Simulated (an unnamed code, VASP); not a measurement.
**Cross-check of HCl between VASP and the unnamed code**

Aim: how closely do two programs agree when they are given the same cell, functional and k mesh? The cell is taken from a series of runs on this material, whose earlier steps may have relaxed, scaled, displaced or heated it; both programs get it as it stands.

Method: plane waves, with VASP 6.6.1 beside it; PBEsol, in the unnamed code.

### 1. The structure

Symmetry: Cmcm, No. 63, orthorhombic system. The conventional cell has a = 7.536 Å, b = 3.067 Å, c = 7.535 Å, α = 90.00°, β = 90.00°, γ = 90.00°. H has 2 Cl at 1.49 to 1.57 Å nearest. Cl has 2 H at 1.49 to 1.57 Å nearest. Farther neighbours and most contacts between anions are not listed.

Coordinates:

```
H Cl
1.0
    -3.06706    0.00000    0.00000
    -1.53353    0.00000    3.76777
     0.00000    7.53520    0.00000
H Cl
2 2
Direct
  0.51304 0.00000 0.50000
  0.98696 0.00000 0.00000
  0.99963 0.00000 0.50000
  0.50037 0.00000 0.00000
```

### 2. VASP: single point, PBEsol, pair 1

A single point takes one fixed geometry, so differences don't come from the geometry; what else differs is listed under the comparison.

Lines of VASP's logs that name or quote its potential files are left out.

INCAR reads:

```
SYSTEM = HCl
PREC = Accurate
ENCUT = 500
EDIFF = 1E-06
NELM = 120
ISMEAR = 0
SIGMA = 0.02
LREAL = .FALSE.
ALGO = Normal
GGA = PS
NBANDS = 14
LORBIT = 11
LWAVE = .FALSE.
LCHARG = .FALSE.
ISIF = 2
LASPH = .TRUE.
GGA_COMPAT = .FALSE.
EFERMI = MIDGAP
```

POSCAR reads:

```
HCl
1.0
   -3.0670550310      0.0000000000      0.0000000000
   -1.5335275155      0.0000000000      3.7677657129
    0.0000000000      7.5352019263      0.0000000000
H Cl
2 2
Direct
    0.5130418266      0.0000000000      0.5000000000
    0.9869581734      0.0000000000      1.0000000000
    0.9996287893      0.0000000000      0.5000000000
    0.5003712107      0.0000000000      1.0000000000
```

KPOINTS reads:

```
Automatic mesh
0
Gamma
8 8 4
0 0 0
```

The projector-augmented-wave data sets are H and Cl (PBE family, release 64).

Command:

```console
mpirun -np 1 vasp_std
```

Numbers of over 12 decimals in the logs are rounded to 6 here.

The program printed:

```text
[banner, memory and clock lines left out]
running    1 mpi-ranks, on    1 nodes
 distrk:  each k-point on    1 cores,    1 groups
 distr:  one band on    1 cores,    1 groups

 POSCAR found type information on POSCAR H Cl
 POSCAR found :  2 types and       4 ions
|                                                                             |
|               ----> ADVICE to this user running VASP <----                  |
|                                                                             |
|     You enforced a specific xc type in the INCAR file but a different       |
|     [... a line on the potential file left out ...]
|     I HOPE YOU KNOW WHAT YOU ARE DOING!                                     |
|                                                                             |

 LDA part: xc-table for (Slater+PW92), standard interpolation
 POSCAR, INCAR and KPOINTS ok, starting setup
 FFT: planning ... GRIDC
 FFT: planning ... GRID_SOFT
 FFT: planning ... GRID
 WAVECAR not read
 entering main loop
       N       E                     dE             d eps       ncg     rms          rms(c)
DAV:   1     0.862951395540E+02    0.86295E+02   -0.59466E+03  1764   0.877E+02
DAV:   2    -0.443792921988E+01   -0.90733E+02   -0.84927E+02  2736   0.169E+02
DAV:   3    -0.115281339469E+02   -0.70902E+01   -0.70545E+01  2238   0.528E+01
DAV:   4    -0.116189052315E+02   -0.90771E-01   -0.90732E-01  2220   0.730E+00
DAV:   5    -0.116208791544E+02   -0.19739E-02   -0.19739E-02  2310   0.109E+00    0.657E+00
DAV:   6    -0.115220556082E+02    0.98824E-01   -0.14377E-01  2082   0.231E+00    0.432E+00
DAV:   7    -0.115233307693E+02   -0.12752E-02   -0.11353E-01  2142   0.212E+00    0.675E-01
DAV:   8    -0.115207617211E+02    0.25690E-02   -0.15405E-02  2142   0.831E-01    0.168E-01
DAV:   9    -0.115208961222E+02   -0.13440E-03   -0.43427E-04  2226   0.146E-01    0.655E-02
DAV:  10    -0.115210428756E+02   -0.14675E-03   -0.14038E-04  2076   0.753E-02    0.237E-02
DAV:  11    -0.115210635693E+02   -0.20694E-04   -0.13433E-05  2118   0.263E-02    0.771E-03
DAV:  12    -0.115210648420E+02   -0.12727E-05   -0.94312E-07  1710   0.767E-03    0.467E-03
DAV:  13    -0.115210651659E+02   -0.32396E-06   -0.35622E-07  1536   0.458E-03
   1 F= -.11521065E+02 E0= -.11521065E+02  d E =0.000000E+00
```

Hardware: 1 MPI rank of AMD EPYC 9R45 (Zen 5), shared host.

From OUTCAR (step 2):

```text
ion  position               nearest neighbor table
   1  0.513  0.000  0.500-   3 1.49   3 1.57
   2  0.987  0.000  0.000-   4 1.49   4 1.57
   3  1.000  0.000  0.500-   1 1.49   1 1.57
   4  0.500  0.000  0.000-   2 1.49   2 1.57

  LATTYP: Found a base centered orthorhombic cell.
 ALAT       =     3.0670550310
 B/A-ratio  =     2.4569273618
 C/A-ratio  =     2.4568199299

 Subroutine GETGRP returns: Found  8 space group operations
 (whereof  4 operations were pure point group operations)

The static configuration has the point symmetry C_2v.
 The point group associated with its full space group is D_2h.

 Found     63 irreducible k-points:

   k-points           NKPTS =     63   k-points in BZ     NKDIM =     63   number of bands    NBANDS=     14

   dimension x,y,z NGX =    24 NGY =   30 NGZ =   56
   dimension x,y,z NGXF=    48 NGYF=   60 NGZF=  112

   ENCUT  =  500.0 eV  36.75 Ry    6.06 a.u.   5.59  7.42 13.74*2*pi/ulx,y,z

   NELECT =      16.0000    total number of electrons

 k-points in reciprocal lattice and weights: Automatic mesh
   0.00000000  0.00000000  0.00000000       0.004
   0.12500000  0.00000000  0.00000000       0.016
   0.25000000  0.00000000  0.00000000       0.016
   0.37500000  0.00000000  0.00000000       0.016
   0.50000000  0.00000000  0.00000000       0.008
   0.00000000  0.12500000  0.00000000       0.008
   0.25000000  0.12500000  0.00000000       0.008
   0.37500000  0.12500000  0.00000000       0.016
   0.50000000  0.12500000  0.00000000       0.016
[...]
-0.12500000  0.37500000  0.50000000       0.016
   0.00000000  0.50000000  0.50000000       0.004

 average (electrostatic) potential at core
       1 -39.4349       2 -39.4349       3 -96.8343       4 -96.8343

 E-fermi :  -1.7283

 k-point     1 :       0.0000    0.0000    0.0000
  band No.  band energies     occupation
    ...
      4      -3.6813      2.00000
      5      -3.6653      2.00000
      6      -3.6652      2.00000
      7      -3.6253      2.00000
      8      -3.5533      2.00000
      9      -0.1126      0.00000
     10      -0.0078      0.00000
     11       3.5812      0.00000
     12       6.3742      0.00000
     13       7.2700      0.00000
    ...

 k-point     2 :       0.1250    0.0000    0.0000
  band No.  band energies     occupation
    ...
      4      -5.3928      2.00000
      5      -4.6749      2.00000
      6      -3.6351      2.00000
      7      -3.5817      2.00000
      8      -3.5238      2.00000
      9       2.0575      0.00000
     10       2.1322      0.00000
     11       3.9310      0.00000
     12       6.7158      0.00000
     13       7.1540      0.00000
    ...

 k-point     3 :       0.2500    0.0000    0.0000
  band No.  band energies     occupation
    ...
      4      -7.8090      2.00000
      5      -4.2773      2.00000
      6      -3.5432      2.00000
      7      -3.4430      2.00000
      8      -3.3854      2.00000
      9       4.6733      0.00000
     10       5.6164      0.00000
     11       5.8702      0.00000
     12       6.8805      0.00000
     13       7.3049      0.00000
    ...

  Total        0.0127427     -0.0478603     -0.0479088      0.0000000      0.0000000      0.0000000
  in kB        0.2344607     -0.8806149     -0.8815069      0.0000000      0.0000000      0.0000000
  external PRESSURE =      -0.5092204 kB  Pullay stress =       0.0000000 kB

  energy-cutoff  :      500.00
  volume of cell :       87.08
      direct lattice vectors                 reciprocal lattice vectors
    -3.067055031  0.000000000  0.000000000    -0.326045666  0.000000000 -0.132704642
    -1.533527516  0.000000000  3.767765713     0.000000000  0.000000000  0.265409284
     0.000000000  7.535201926  0.000000000     0.000000000  0.132710445  0.000000000

 POSITION                                       TOTAL-FORCE (eV/Angst)
 -----------------------------------------------------------------------------------
     -1.57353      3.76760      0.00000        -0.563399      0.000000      0.000000
     -3.02706      0.00000      0.00000         0.563399      0.000000      0.000000
     -3.06592      3.76760      0.00000         0.564479      0.000000      0.000000
     -1.53467      0.00000      0.00000        -0.564479      0.000000      0.000000
 -----------------------------------------------------------------------------------
    total drift:                               -0.000000     -0.000000      0.000000

  FREE ENERGIE OF THE ION-ELECTRON SYSTEM (eV)
  ---------------------------------------------------
  free  energy   TOTEN  =       -11.5210651659 eV

  energy  without entropy=      -11.5210651659  energy(sigma->0) =      -11.52106517

 total charge
# of ion       s       p       d       tot
------------------------------------------
    1        0.421   0.049   0.000   0.469
    2        0.421   0.049   0.000   0.469
    3        1.573   3.556   0.000   5.129
    4        1.573   3.556   0.000   5.129
--------------------------------------------------
tot          3.986   7.210   0.000  11.196

[... 3 further parts left out ...]
```

The run ends at a pressure of -0.05 GPa, with forces up to 0.56 eV/Å.

### 3. The unnamed code: single point, PBEsol, pair 1

The unnamed code runs on its default PAW (the set named soft_2) files.

The same cell, functional, mesh and smearing now go to the unnamed code, which takes its cutoff from its data sets.

input.yaml reads:

```yaml
crystal:
  lattice:
    - [-3.067055031, 0.0, 0.0]
    - [-1.5335275155, 0.0, 3.7677657129]
    - [0.0, 7.5352019263, 0.0]
  atoms:
    - { symbol: H, position: [0.5130418266, 0.0, 0.5] }
    - { symbol: H, position: [0.9869581734, 0.0, 0.0] }
    - { symbol: Cl, position: [-0.0003712107, 1.0, 0.5] }
    - { symbol: Cl, position: [0.5003712107, 0.0, 0.0] }
kpoints:
  mp_grid: { grid: [8, 8, 4] }
hamiltonian:
  xc: pbesol
scf:
  occupations: { method: gaussian, width: 0.02 }
output:
  forces: true
  stress: true
  eigenvalues: true
```

Command:

```console
dft run input.yaml --threads 4 --pin off --max-ram 7168MiB --backend cpu --events-out ev --progress --plain --runs-dir out
```

The program printed:

```text
Engine: dft, aarch64-unknown-linux-gnu
Pseudopotentials: kind: paw
Pseudopotential: H, paw, valence charge 1, recommended cutoff 420 eV (normal), H.paw
Pseudopotential: Cl, paw, valence charge 7, recommended cutoff 420 eV (normal), Cl.paw
Functional definition: PBEsol
  exchange = pbesol_x
  correlation = pbesol_c
Crystal: 4 atoms, lattice volume = 87.076 Å³
Basis set: ecut = 420 eV, 1669 PW (Γ), exchange–correlation on 48×60×108 points (8 copies of the dense FFT grid, shifted against one another)
Bands: 12, of which v1, the nominal top of the filled ones, is band 8 counted from 1 (7 counted from 0)
Symmetry: 8 space group operations
Space group: Cmcm (ITA 63), of the structure as read, at distance tolerance 4.4e-5 Å
k-points: 63 of 256
Non-local potential: H, projectors of the file, l = 0: 2, l = 1: 1
Non-local potential: Cl, projectors of the file, l = 0: 2, l = 1: 2, l = 2: 2
PAW form: soft (Blöchl's): semilocal exchange-correlation on the pseudo side does not see the compensation charge
PAW frozen core: Cl, regenerated for the run's functional, and the local potential with it (the file was generated under x = pbe(κ = 0.804, μ = 0.219515), c = pbe(β = 0.066725))
PAW one-centre angular grid: H, 110 points (default); XC on 64 Gauss nodes
PAW one-centre angular grid: Cl, 110 points (default); XC on 64 Gauss nodes
Initial density: superposition of atomic densities (neutral atoms: chi_scale 0, normalization atom), corrected by the library's trained network
Initial wavefunctions: pseudopotential atomic-orbital guess
Functional: x = pbesol(κ = 0.804, μ = 0.123457), c = pbesol(β = 0.046)
SCF iter   1: F=—  HF=-2153.829500 eV  |F-HF|=—  |Δ(HF+E_count)|=         —  Δρ=6.55e-3  dr2=1.74e-2  ethr=1.77e-3  ⟨swp⟩=6.5  Hψ=5136  notcnv=0
preconditioner: auto → none  [insulator: Δε(μ)=3.000 eV  Ē_g=13.030 eV  σ=0.020 eV  W_gap=1.00  n_scr=10 (ndim 8)  ℏωp=15.9 eV  f_vac=0.180  D(μ)=0.00/eV (n_scr^D=0)  ε∞_Penn≈2.5]
SCF iter   2: F=—  HF=-2153.827122 eV  |F-HF|=—  |Δ(HF+E_count)|=   2.38e-3  Δρ=2.60e-3  dr2=2.69e-3  ethr=1.09e-4  ⟨swp⟩=2.0  Hψ=1525  notcnv=0
SCF iter   3: F=—  HF=-2153.827110 eV  |F-HF|=—  |Δ(HF+E_count)|=   1.18e-5  Δρ=5.17e-4  dr2=1.77e-4  ethr=1.68e-5  ⟨swp⟩=2.7  Hψ=1420  notcnv=0
SCF iter   4: F=—  HF=-2153.827082 eV  |F-HF|=—  |Δ(HF+E_count)|=   2.73e-5  Δρ=7.73e-5  dr2=2.94e-6  ethr=1.11e-6  ⟨swp⟩=2.7  Hψ=1294  notcnv=0
SCF iter   5: F=—  HF=-2153.827088 eV  |F-HF|=—  |Δ(HF+E_count)|=   5.58e-6  Δρ=1.56e-5  dr2=1.61e-7  ethr=1.84e-8  ⟨swp⟩=2.6  Hψ=1285  notcnv=0
SCF iter   6: F=-2153.827088 eV  HF=-2153.827088 eV  |F-HF|=5.67e-9  |Δ(HF+E_count)|=   3.57e-7  Δρ=3.47e-6  dr2=1.04e-8  ethr=6.25e-10  ⟨swp⟩=6.5  Hψ=3668  notcnv=0
SCF 1 converged in 6 iterations: F = -2153.827088 eV  dr2 = 1.04e-8
  greatest PAW one-centre occupation: 0.897 electrons in one spin orbital (limit 2), on the Cl atom at site 3 (counted from 0), in its partial waves of l = 0
SCF converged after 6 iterations
Free energy (F): -2153.827088 eV
Harris-Foulkes:  -2153.827088 eV  (|F-HF|=5.67e-9)
Internal energy: -2153.827088 eV  (E = F + TS)
E sigma→0 (E₀):  -2153.827088 eV
Fermi energy:    -1.007560 eV
--- Per-component energies (eV) ---
  E_band       = -115.434981
  E_kinetic    = 344.931506
  E_local      = -729.514863  (includes V_loc(G=0)·N_el)
  E_nonlocal   = 60.681902
  E_hartree    = 233.416604
  E_xc         = -227.152159
  E_vxc        = -262.453283  (∫ρ·V_xc dr)
  E_paw        = -1284.672750  (= ΣΔE_a)
  E_vpaw       = 4.087103  (= ΣTr[D̂ρ^β])
  E_aug_tail   = -0.001522  (compensation charges beyond the density's cutoff)
  E_ewald      = -551.672670
  E_core_change = 0.156864  (= ΣΔE_core)
  E_smearing   = -0.000000  (= −TS)
  E_closure    = 0.000000  (closes the sum)
  Σ components = -2153.827088   (vs F -2153.827088, Δ=0.00e0)
--- Forces (eV/Å), atoms counted from 1 ---
  atom   1  H     -0.54547740    -0.00000000     0.00000000
  atom   2  H      0.54547740     0.00000000     0.00000000
  atom   3  Cl     0.54605961    -0.00000000    -0.00000000
  atom   4  Cl    -0.54605961     0.00000000     0.00000000
  max |Σ_I F_I| component: 0.00e0 eV/Å
--- Stress (GPa, compression-positive) ---
        0.367737       0.000000       0.000000
        0.000000       0.003028       0.000000
        0.000000       0.000000       0.002970
  P = ⅓ Tr σ = 0.1246 GPa (1.246 kbar)
--- Band table (eV; the first three rows and the last of 63) ---
  k-point 0: bands = [... 4 lower, -2.9168, -2.9167, -2.9009, -2.8050, 0.5790, 0.6830, 4.3197, 7.0802]
  k-point 1: bands = [... 4 lower, -2.9483, -2.9091, -2.9008, -2.8218, 0.5939, 0.6672, 4.6494, 6.4185]
  k-point 2: bands = [... 4 lower, -2.9288, -2.9288, -2.8616, -2.8616, 0.6303, 0.6303, 5.4538, 5.4538]
  k-point 62: bands = [... 4 lower, -2.6007, -2.6007, -2.5833, -2.5833, 6.5619, 6.5619, 7.0535, 7.0535]
```

It took 0.94 s on 4 threads of Arm Neoverse V2, shared host; peak memory 0.36 GiB.

In the SCF lines HF is the Harris–Foulkes energy and dr2 the Hartree energy of the density residual, in eV; the loop may stop once dr2 is under the threshold and the program's other checks hold. Hψ counts applications of the Hamiltonian.

The run ends at a pressure of 0.12 GPa, with forces up to 0.55 eV/Å.

### 4. Comparison

Known differences besides the potentials themselves: the cutoff is 420 eV in the unnamed code and 500 eV in VASP; the unnamed code makes its cores anew for this functional, VASP keeps those of its PBE data sets. Total energies have different zeros and are not compared.

The two programs side by side:

| quantity | unnamed code | VASP | difference |
| --- | --- | --- | --- |
| pressure (GPa) | 0.12 | -0.05 | +0.18 |
| gap on the k mesh (eV) | 2.941 | 2.997 | -0.056 |

Forces (eV/Å; atoms numbered as in POSCAR):

| atom | unnamed code x, y, z | VASP x, y, z |
| --- | --- | --- |
| H1 | -0.545, 0.000, 0.000 | -0.563, 0.000, 0.000 |
| H2 | 0.545, 0.000, 0.000 | 0.563, 0.000, 0.000 |
| Cl3 | 0.546, 0.000, 0.000 | 0.564, 0.000, 0.000 |
| Cl4 | -0.546, 0.000, 0.000 | -0.564, 0.000, 0.000 |

The forces differ by 10 meV/Å r.m.s., which is 3.2 % of the r.m.s. force of 0.326 eV/Å (both taken over all components). A gap on the mesh is an upper bound, since the band edges may lie between its points.

### 5. VASP: single point, PBEsol, pair 2

A single point takes one fixed geometry, so differences don't come from the geometry; what else differs is listed under the comparison.

INCAR is that of step 2.

POSCAR reads:

```
HCl
1.0
   -3.0670550310      0.0000000000      0.0000000000
   -1.5335275155      0.0000000000      3.7677657129
    0.0000000000      7.5352019263      0.0000000000
H Cl
2 2
Direct
    0.5260836533      0.0000000000      0.5000000000
    0.9739163467      0.0000000000      1.0000000000
    0.9992575786      0.0000000000      0.5000000000
    0.5007424214      0.0000000000      1.0000000000
```

KPOINTS is that of step 2.

Command:

```console
mpirun -np 1 vasp_std
```

The program printed:

```text
[banner, memory and clock lines left out]
running    1 mpi-ranks, on    1 nodes
[...]
[... a notice as in an earlier step ...]

 LDA part: xc-table for (Slater+PW92), standard interpolation
 POSCAR, INCAR and KPOINTS ok, starting setup
[...]
entering main loop
       N       E                     dE             d eps       ncg     rms          rms(c)
DAV:   1     0.864520677922E+02    0.86452E+02   -0.59563E+03  1764   0.877E+02
DAV:   2    -0.449786898635E+01   -0.90950E+02   -0.85109E+02  2724   0.169E+02
DAV:   3    -0.115969677492E+02   -0.70991E+01   -0.70626E+01  2244   0.528E+01
DAV:   4    -0.116878128170E+02   -0.90845E-01   -0.90805E-01  2202   0.732E+00
[...]
DAV:  11    -0.115851698646E+02   -0.27510E-04   -0.21489E-05  2106   0.331E-02    0.674E-03
DAV:  12    -0.115851711292E+02   -0.12646E-05   -0.14934E-06  1802   0.940E-03    0.230E-03
DAV:  13    -0.115851715500E+02   -0.42079E-06   -0.51703E-07  1566   0.563E-03
   1 F= -.11585172E+02 E0= -.11585172E+02  d E =0.000000E+00
```

From OUTCAR (step 5):

```text
  Total        0.6176875     -0.0501897     -0.0501704      0.0000000      0.0000000      0.0000000
  in kB       11.3652508     -0.9234751     -0.9231192      0.0000000      0.0000000      0.0000000
  external PRESSURE =       3.1728855 kB  Pullay stress =       0.0000000 kB

 POSITION                                       TOTAL-FORCE (eV/Angst)
 -----------------------------------------------------------------------------------
     -1.61353      3.76760      0.00000        -0.955762      0.000000      0.000000
     -2.98706      0.00000      0.00000         0.955762      0.000000      0.000000
     -3.06478      3.76760      0.00000         0.957336      0.000000      0.000000
     -1.53580      0.00000      0.00000        -0.957336      0.000000      0.000000
 -----------------------------------------------------------------------------------
    total drift:                               -0.000000     -0.000000      0.000000

  FREE ENERGIE OF THE ION-ELECTRON SYSTEM (eV)
  ---------------------------------------------------
  free  energy   TOTEN  =       -11.5851715500 eV

  energy  without entropy=      -11.5851715500  energy(sigma->0) =      -11.58517155

[... 2 parts as in an earlier step ...]

[... 1 further part left out ...]
[key lines of the parts left out:]
E-fermi :  -1.6377
```

The run ends at a pressure of 0.32 GPa, with forces up to 0.96 eV/Å.

### 6. The unnamed code: single point, PBEsol, pair 2

The same cell, functional, mesh and smearing now go to the unnamed code, which takes its cutoff from its data sets.

The cell is taken from a series of runs on this material, whose earlier steps may have relaxed, scaled, displaced or heated it; both programs get it as it stands.

input.yaml, the sections that differ from step 3:

```yaml
crystal:
  lattice:
    - [-3.067055031, 0.0, 0.0]
    - [-1.5335275155, 0.0, 3.7677657129]
    - [0.0, 7.5352019263, 0.0]
  atoms:
    - { symbol: H, position: [0.5260836533, 0.0, 0.5] }
    - { symbol: H, position: [0.9739163467, 0.0, 0.0] }
    - { symbol: Cl, position: [-0.0007424214, 1.0, 0.5] }
    - { symbol: Cl, position: [0.5007424214, 0.0, 0.0] }
# kpoints, hamiltonian, scf, output: as in step 3
```

Command:

```console
dft run input.yaml --threads 4 --pin off --max-ram 7168MiB --backend cpu --events-out ev --progress --plain --runs-dir out
```

The program printed:

```text
[...]
Crystal: 4 atoms, lattice volume = 87.076 Å³
Basis set: ecut = 420 eV, 1669 PW (Γ), exchange–correlation on 48×60×108 points (8 copies of the dense FFT grid, shifted against one another)
Bands: 12, of which v1, the nominal top of the filled ones, is band 8 counted from 1 (7 counted from 0)
Symmetry: 8 space group operations
[...]
k-points: 63 of 256
[...]
P = ⅓ Tr σ = 0.4996 GPa (4.996 kbar)
--- Band table (eV; the first three rows and the last of 63) ---
  k-point 0: bands = [... 4 lower, -3.0369, -2.9216, -2.9214, -2.8099, 0.7671, 0.8693, 4.3163, 7.0770]
  k-point 1: bands = [... 4 lower, -3.0770, -3.0446, -2.9056, -2.8266, 0.7816, 0.8537, 4.6458, 6.4149]
  k-point 2: bands = [... 4 lower, -3.0628, -3.0628, -2.8664, -2.8664, 0.8174, 0.8174, 5.4501, 5.4501]
  k-point 62: bands = [... 4 lower, -2.6074, -2.6074, -2.5900, -2.5900, 6.5664, 6.5664, 7.0606, 7.0606]
[key lines of the parts left out:]
SCF converged after 6 iterations
Free energy (F): -2153.888999 eV
Fermi energy:    -0.918070 eV
```

It took 0.95 s on 4 threads of Arm Neoverse V2, shared host; peak memory 0.36 GiB.

The run ends at a pressure of 0.50 GPa, with forces up to 0.92 eV/Å.

(Part 1 of 2 ends here.)

[Lines on the potential files, build, host, timing and source positions are cut from VASP's logs without a mark.]

[Logs are printed without paths, hosts, clocks, repeated set-up lines and the standing remarks that a program may print on its own settings, such as how far it seeks lower states.]

[Hosts, paths, dates, database ids (printed as entryN), source tags and the programs' standing remarks are cut or masked in the printed files.]

[VASP runs that did not converge can be left out without a line of their own.]
